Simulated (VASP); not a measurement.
# LiZn (Fd-3m) in VASP: a series of runs

The runs below take LiZn through single point, with PBEsol.

Program: VASP 6.6.1. These are calculated values, not measurements. Logs are shortened: lines on timing, memory, paths and dates and some standing lists are left out, and cuts for length are marked.

**1. The structure**

Symmetry: Fd-3m, No. 227, cubic system. Conventional cell: a = 6.090 Å, b = 6.090 Å, c = 6.090 Å, α = 90.00°, β = 90.00°, γ = 90.00°. Li (site symmetry -43m) is surrounded by 4 Li at 2.64 Å and 4 Zn at 2.64 Å. Zn (site symmetry -43m) is surrounded by 4 Li at 2.64 Å and 4 Zn at 2.64 Å.

**2. Single point, PBEsol**

Input file INCAR:

```
ALGO = Fast
EDIFF = 1E-6
ENCUT = 520
GGA = PS
ISIF = 2
ISMEAR = 0
LASPH = T
LCHARG = F
LREAL = F
LWAVE = F
NBANDS = 23
NELM = 80
PREC = Accurate
SIGMA = 0.05
```

Input file KPOINTS:

```
k-points
0
Gamma
  8 8 8
```

Input file POSCAR:

```
LiZn
1.0
    0.0000000000      3.0451327959      3.0451327959
    3.0451327959      0.0000000000      3.0451327959
    3.0451327959      3.0451327959      0.0000000000
Li Zn
2 2
Direct
    0.5000000000      0.5000000000      0.5000000000
    0.7500000000      0.7500000000      0.7500000000
    0.0000000000      0.0000000000      0.0000000000
    0.2500000000      0.2500000000      0.2500000000
```

Potentials or basis: VASP PAW PBE potentials, release 64 (Li_sv, Zn).

Launch:

```sh
cat potpaw_PBE.64/Li_sv/POTCAR potpaw_PBE.64/Zn/POTCAR > POTCAR
mpirun -np 1 vasp_std > vasp.out
```

OUTCAR:

```text
EDIFF = 1E-6
   ENCUT = 520
   GGA = PS
   ISIF = 2
   ISMEAR = 0
   LASPH = T
   LREAL = F
   NELM = 80
   PREC = Accurate

 ion  position               nearest neighbor table
   1  0.500  0.500  0.500-   4 2.64   4 2.64   4 2.64   4 2.64
   2  0.750  0.750  0.750-   3 2.64   3 2.64   3 2.64   3 2.64
   3  0.000  0.000  0.000-   2 2.64   4 2.64   2 2.64   2 2.64   2 2.64   4 2.64   4 2.64   4 2.64

   4  0.250  0.250  0.250-   1 2.64   3 2.64   3 2.64   3 2.64   3 2.64   1 2.64   1 2.64   1 2.64

  LATTYP: Found a face centered cubic cell.
 ALAT       =     6.0902655918

  Lattice vectors:

 A1 = (   0.0000000000,   3.0451327959,   3.0451327959)
 A2 = (   3.0451327959,   0.0000000000,   3.0451327959)
 A3 = (   3.0451327959,   3.0451327959,   0.0000000000)

Analysis of symmetry for initial positions (statically):
=====================================================================
 Subroutine PRICEL returns:
 Original cell was already a primitive cell.

 Routine SETGRP: Setting up the symmetry group for a
 face centered cubic supercell.

 Subroutine GETGRP returns: Found 48 space group operations
 (whereof 24 operations were pure point group operations)
 out of a pool of 48 trial point group operations.

The static configuration has the point symmetry T_d .
 The point group associated with its full space group is O_h .

Analysis of symmetry for dynamics (positions and initial velocities):
=====================================================================
 Subroutine PRICEL returns:
 Original cell was already a primitive cell.

 Routine SETGRP: Setting up the symmetry group for a
 face centered cubic supercell.

 Subroutine GETGRP returns: Found 48 space group operations
 (whereof 24 operations were pure point group operations)
 out of a pool of 48 trial point group operations.

The dynamic configuration has the point symmetry T_d .
 The point group associated with its full space group is O_h .

 Subroutine INISYM returns: Found 48 space group operations
 (whereof 24 operations are pure point group operations),
 and found     1 'primitive' translations

----------------------------------------------------------------------------------------

[... 87 lines left out ...]
   PREC   = accura    normal or accurate (medium, high low for compatibility)
   ISTART =      0    job   : 0-new  1-cont  2-samecut
   ICHARG =      2    charge: 1-file 2-atom 10-const
   ISPIN  =      1    spin polarized calculation?
   LNONCOLLINEAR =      F non collinear calculations
   LSORBIT =      F    spin-orbit coupling
   LASPH  =      T    aspherical Exc in radial PAW
   ENCUT  =  520.0 eV  38.22 Ry    6.18 a.u.   8.01  8.01  8.01*2*pi/ulx,y,z
   NELM   =     80;   NELMIN=  2; NELMDL= -5     # of ELM steps
   EDIFF  = 0.1E-05   stopping-criterion for ELM
   LREAL  =      F    real-space projection
   EDIFFG = 0.1E-04   stopping-criterion for IOM
   NSW    =      0    number of steps for IOM
   IBRION =     -1    ionic relax: 0-MD 1-quasi-New 2-CG
   NFREE  =      0    steps in history (QN), initial steepest desc. (CG)
   ISIF   =      2    stress and relaxation
   ISYM   =      2    0-nonsym 1-usesym 2-fastsym
   POTIM  = 0.5000    time-step for ionic-motion
   TEBEG  =    0.0;   TEEND  =   0.0 temperature during run
   PSTRESS=    0.0 pullay stress
   NELECT =      30.0000    total number of electrons
   NUPDOWN=      -1.0000    fix difference up-down
   EMIN   =  10.00;   EMAX   =-10.00  energy-range for DOS
   EFERMI =   0.00;   METHOD = LEGACY
   ISMEAR =     0;   SIGMA  =   0.05  broadening in eV -4-tet -1-fermi 0-gaus
   EFERMI_NEDOS =   21; number of points for ismear=-14 and -15
   IALGO  =     68    algorithm
   IMIX   =      4    mixing-type and parameters
     AMIX     =   0.40;   BMIX     =  1.00
     AMIX_MAG =   1.60;   BMIX_MAG =  1.00
  volume/ion in A,a.u.               =      14.12        95.28
  Fermi-wavevector in a.u.,A,eV,Ry     =   1.325864  2.505520 23.917894  1.757916
  Thomas-Fermi vector in A             =   2.455293
   LORBIT       =      0    0 simple, 1 ext, 2 COOP (PROOUT), +10 PAW based schemes
   GGA     = PS    functional components
   LHFCALC =     F    Hartree Fock is set to
   AEXX    =    0.0000 exact exchange contribution
   IVDW    =     0    specifies the selected vdW correction
   LEPSILON=     F    determine dielectric tensor
   LRPA    =     F    only Hartree local field effects (RPA)
 non-spin polarized calculation
 RMM-DIIS sequential band-by-band and
 Gauss-broadening in eV      SIGMA  =   0.05
  energy-cutoff  :      520.00
  volume of cell :       56.47
 maximum number of plane-waves:      1540
   NGX = 17   NGY = 17   NGZ = 17

 number of electron      30.0000019 magnetization

 Free energy of the ion-electron system (eV)
  ---------------------------------------------------
  ext. energy  EPLUGINS =         0.00000000
  ---------------------------------------------------
  free energy    TOTEN  =        -7.91784475 eV

  energy without entropy =       -7.91754153  energy(sigma->0) =       -7.91769314

 E-fermi :   2.1174     XC(G=0): -10.0916

 val. band max:        2.0555970177   @ k =   0.5000   0.2500   0.0000
 cond. band min:       2.2471226712   @ k =   0.2500   0.2500   0.0000
 fundamental gap:      0.1915256535
 Fermi energy:         2.1173571313

 k-point     1 :       0.0000    0.0000    0.0000
  band No.  band energies     occupation
      1     -43.0492      2.00000
      2     -42.9846      2.00000
      3      -5.6416      2.00000
      4      -5.1718      2.00000
      5      -5.1718      2.00000
      6      -5.1718      2.00000
[... 613 lines left out ...]
     22      11.1651      0.00000
     23      13.6207      0.00000

 [... further k-points ...]
[... 5 lines left out ...]
  --------------------------------------------------------------------------------------
  -------------------------------------------------------------------------------------
  Total       -0.3555114     -0.3555114     -0.3555114      0.0000000      0.0000000      0.0000000
  in kB      -10.0859168    -10.0859168    -10.0859168      0.0000000      0.0000000      0.0000000
  external PRESSURE =     -10.0859168 kB  Pullay stress =       0.0000000 kB

 VOLUME and BASIS-vectors are now :
 -----------------------------------------------------------------------------
  energy-cutoff  :      520.00
  volume of cell :       56.47
      direct lattice vectors                 reciprocal lattice vectors
     0.000000000  3.045132796  3.045132796    -0.164196452  0.164196452  0.164196452
     3.045132796  0.000000000  3.045132796     0.164196452 -0.164196452  0.164196452
     3.045132796  3.045132796  0.000000000     0.164196452  0.164196452 -0.164196452

 POSITION                                       TOTAL-FORCE (eV/Angst)
 -----------------------------------------------------------------------------------
      3.04513      3.04513      3.04513        -0.000000     -0.000000     -0.000000
      4.56770      4.56770      4.56770         0.000000      0.000000      0.000000
      0.00000      0.00000      0.00000         0.000000      0.000000      0.000000
      1.52257      1.52257      1.52257        -0.000000     -0.000000     -0.000000
 -----------------------------------------------------------------------------------
    total drift:                               -0.000000      0.000000      0.000000

  FREE ENERGIE OF THE ION-ELECTRON SYSTEM (eV)
  ---------------------------------------------------
  free  energy   TOTEN  =        -7.9178447513 eV

  energy  without entropy=       -7.9175415322  energy(sigma->0) =       -7.91769314
```

OSZICAR:

```text
N       E                     dE             d eps       ncg     rms          rms(c)
DAV:   1     0.161420908945E+03    0.16142E+03   -0.14525E+04  1334   0.176E+03
DAV:   2     0.638912671535E+01   -0.15503E+03   -0.14865E+03  1369   0.338E+02
DAV:   3    -0.807822194289E+01   -0.14467E+02   -0.14188E+02  2294   0.834E+01
DAV:   4    -0.864680279033E+01   -0.56858E+00   -0.56791E+00  1590   0.144E+01
DAV:   5    -0.865761914785E+01   -0.10816E-01   -0.10815E-01  1876   0.180E+00    0.464E+00
RMM:   6    -0.799402418427E+01    0.66359E+00   -0.34478E+00  1622   0.179E+01    0.290E+00
RMM:   7    -0.793525047971E+01    0.58774E-01   -0.16152E-01  1781   0.454E+00    0.107E+00
RMM:   8    -0.791795102749E+01    0.17299E-01   -0.18820E-02  1825   0.119E+00    0.150E-01
RMM:   9    -0.791763738842E+01    0.31364E-03   -0.35842E-03  1977   0.420E-01    0.429E-02
RMM:  10    -0.791772777855E+01   -0.90390E-04   -0.10625E-03  2045   0.267E-01    0.217E-02
RMM:  11    -0.791777810351E+01   -0.50325E-04   -0.45954E-04  2083   0.158E-01    0.159E-02
RMM:  12    -0.791780710536E+01   -0.29002E-04   -0.23572E-04  2033   0.104E-01    0.300E-03
RMM:  13    -0.791782341274E+01   -0.16307E-04   -0.11058E-04  1900   0.629E-02    0.336E-03
RMM:  14    -0.791783354682E+01   -0.10134E-04   -0.69498E-05  1792   0.432E-02    0.242E-03
RMM:  15    -0.791783949834E+01   -0.59515E-05   -0.35193E-05  1762   0.319E-02    0.308E-03
RMM:  16    -0.791784235035E+01   -0.28520E-05   -0.18160E-05  1593   0.213E-02    0.326E-03
RMM:  17    -0.791784375891E+01   -0.14086E-05   -0.94780E-06  1589   0.155E-02    0.330E-03
RMM:  18    -0.791784475127E+01   -0.99236E-06   -0.51749E-06  1526   0.121E-02
   1 F= -.79178448E+01 E0= -.79176931E+01  d E =-.303219E-03
```

It took 35 s on 1 thread of Intel Xeon Platinum 8375C at 2.90GHz (Ice Lake), shared host; peak memory 0.18 GiB.

Results:

* Free energy: -7.9178 eV
* Band gap on the k mesh: none (metal or under the smearing width)

Levels at points of the mesh, in eV from the Fermi level:
```csv
k point,band 12,band 13,band 14,band 15,band 16,band 17,band 18,band 19
"(0.00, 0.00, 0.00)",-6.65,-6.65,3.59,3.59,3.59,3.71,3.71,3.71
"(0.50, 0.00, 0.00)",-6.67,-5.45,-3.76,1.86,1.86,3.23,3.23,3.81
"(0.50, 0.50, 0.00)",-6.64,-4.10,-4.10,-0.96,-0.96,2.89,2.89,10.65
```

Caveat: the cutoff is under 1.25 times the usual one of these potentials, so pressure, stress and relaxed cells hold a basis-set (Pulay) error; the PAW data sets were made with another functional, which shifts forces and pressure a little.

**3. Single point, PBEsol**

This run uses another cell than the first one, of 14.40 Å³/atom, 1.020 times its volume.

Input file INCAR:

```
SYSTEM = LiZn
  ALGO = Fast
  EDIFF = 1E-6
  ENCUT = 520
  GGA = PS
  ISIF = 2
  ISMEAR = 0
  LASPH = .TRUE.
  LCHARG = .TRUE.
  LELF = .TRUE.
  LREAL = .FALSE.
  LVHAR = .TRUE.
  LWAVE = .FALSE.
  NBANDS = 23
  NELM = 60
  PREC = Accurate
  SIGMA = 0.05
```

Input file KPOINTS:

```
k-points
0
G
  8 8 8
  0 0 0
```

Input file POSCAR:

```
LiZn
1.0
    0.0000000000      3.0649069396      3.0649069396
    3.0649069396      0.0000000000      3.0649069396
    3.0649069396      3.0649069396      0.0000000000
Li Zn
2 2
Direct
    0.5000000000      0.5000000000      0.5000000000
    0.7500000000      0.7500000000      0.7500000000
    0.0000000000      0.0000000000      0.0000000000
    0.2500000000      0.2500000000      0.2500000000
```

Potentials or basis: VASP PAW PBE potentials, release 64 (Li_sv, Zn).

Launch:

```sh
cat potpaw_PBE.64/Li_sv/POTCAR potpaw_PBE.64/Zn/POTCAR > POTCAR
mpirun -np 1 vasp_std > vasp.out
```

Run time: 36 s. Hardware: 1 thread of Intel Xeon Platinum 8375C at 2.90GHz (Ice Lake), shared host; peak memory 0.18 GiB.

Results (log left out):

| Quantity | Value |
| --- | --- |
| Free energy | -7.9100 eV |
| Band gap on the k mesh | none (metal or under the smearing width) |

Levels at points of the mesh, in eV from the Fermi level:
| k point | band 12 | band 13 | band 14 | band 15 | band 16 | band 17 | band 18 | band 19 |
| --- | --- | --- | --- | --- | --- | --- | --- | --- |
| (0.00, 0.00, 0.00) | -6.65 | -6.65 | 3.53 | 3.53 | 3.53 | 3.66 | 3.66 | 3.66 |
| (0.50, 0.00, 0.00) | -6.67 | -5.43 | -3.73 | 1.83 | 1.83 | 3.19 | 3.19 | 3.68 |
| (0.50, 0.50, 0.00) | -6.64 | -4.08 | -4.08 | -0.94 | -0.94 | 2.80 | 2.80 | 10.50 |

Caveat: the cutoff is under 1.25 times the usual one of these potentials, so pressure, stress and relaxed cells hold a basis-set (Pulay) error; the PAW data sets were made with another functional, which shifts forces and pressure a little.

**4. Single point, PBEsol**

This run uses another cell than the first one, of 14.83 Å³/atom, 1.051 times its volume.

Input file INCAR:

```
PREC     = Accurate       # precision mode
ENCUT    = 520            # plane-wave cutoff, eV
EDIFF    = 1E-6           # SCF threshold, eV
ISMEAR   = 0              # smearing method
SIGMA    = 0.05           # smearing width, eV
LREAL    = F              # projectors in reciprocal space
LASPH    = T              # aspherical terms in the spheres
NELM     = 60             # most SCF steps
ALGO     = Normal         # electronic algorithm
ISIF     = 2              # what is computed and relaxed
LWAVE    = F              # write WAVECAR
LCHARG   = T              # write CHGCAR
GGA      = PS             # functional
LELF     = T              # ELF
LVHAR    = T            
NBANDS   = 23             # bands
```

Input file KPOINTS:

```
Automatic mesh
0
Gamma
  8 8 8
```

Input file POSCAR:

```
LiZn
1.0
    0.0000000000      3.0957514399      3.0957514399
    3.0957514399      0.0000000000      3.0957514399
    3.0957514399      3.0957514399      0.0000000000
Li Zn
2 2
Direct
    0.5000000000      0.5000000000      0.5000000000
    0.7500000000      0.7500000000      0.7500000000
    0.0000000000      0.0000000000      0.0000000000
    0.2500000000      0.2500000000      0.2500000000
```

Launch:

```sh
cat potpaw_PBE.64/Li_sv/POTCAR potpaw_PBE.64/Zn/POTCAR > POTCAR
mpirun -np 1 vasp_std > vasp.out
```

Run time: 34 s. Hardware: 1 thread of Intel Xeon Platinum 8375C at 2.90GHz (Ice Lake), shared host; peak memory 0.21 GiB.

The run converged. Its results:

* Free energy: -7.8863 eV
* Band gap on the k mesh: none (metal or under the smearing width)

Levels at points of the mesh, in eV from the Fermi level:
```tsv
k point	band 11	band 12	band 13	band 14	band 15	band 16	band 17	band 18	band 19	band 20
(0.00, 0.00, 0.00)	-6.83	-6.64	-6.64	3.45	3.45	3.45	3.59	3.59	3.59	4.97
(0.50, 0.00, 0.00)	-6.66	-6.66	-5.38	-3.68	1.80	1.80	3.13	3.13	3.49	6.99
(0.50, 0.50, 0.00)	-6.63	-6.63	-4.04	-4.04	-0.91	-0.91	2.68	2.68	10.27	10.27
```

Caveat: the cutoff is under 1.25 times the usual one of these potentials, so pressure, stress and relaxed cells hold a basis-set (Pulay) error; the PAW data sets were made with another functional, which shifts forces and pressure a little.

**5. The runs side by side**

| cell | gap on the mesh (eV) |
| --- | --- |
| Fd-3m, 14.12 Å³/atom | none |
| Fd-3m, 14.4 Å³/atom | none |
| Fd-3m, 14.83 Å³/atom | none |

Alike in all rows: task single point; level PBEsol; potentials or basis VASP PAW PBE potentials, release 64 (Li_sv, Zn); no spin polarisation; k mesh 8 × 8 × 8; cutoff (eV) 520; smearing gaussian 0.05 eV.

Every run on the cell as given and a fine mesh finds a metal.

Caveats: the cutoff is under 1.25 times the usual one of these potentials, so pressure, stress and relaxed cells hold a basis-set (Pulay) error; the PAW data sets were made with another functional, which shifts forces and pressure a little.

Absolute energies hang on the potentials; compare differences alone.
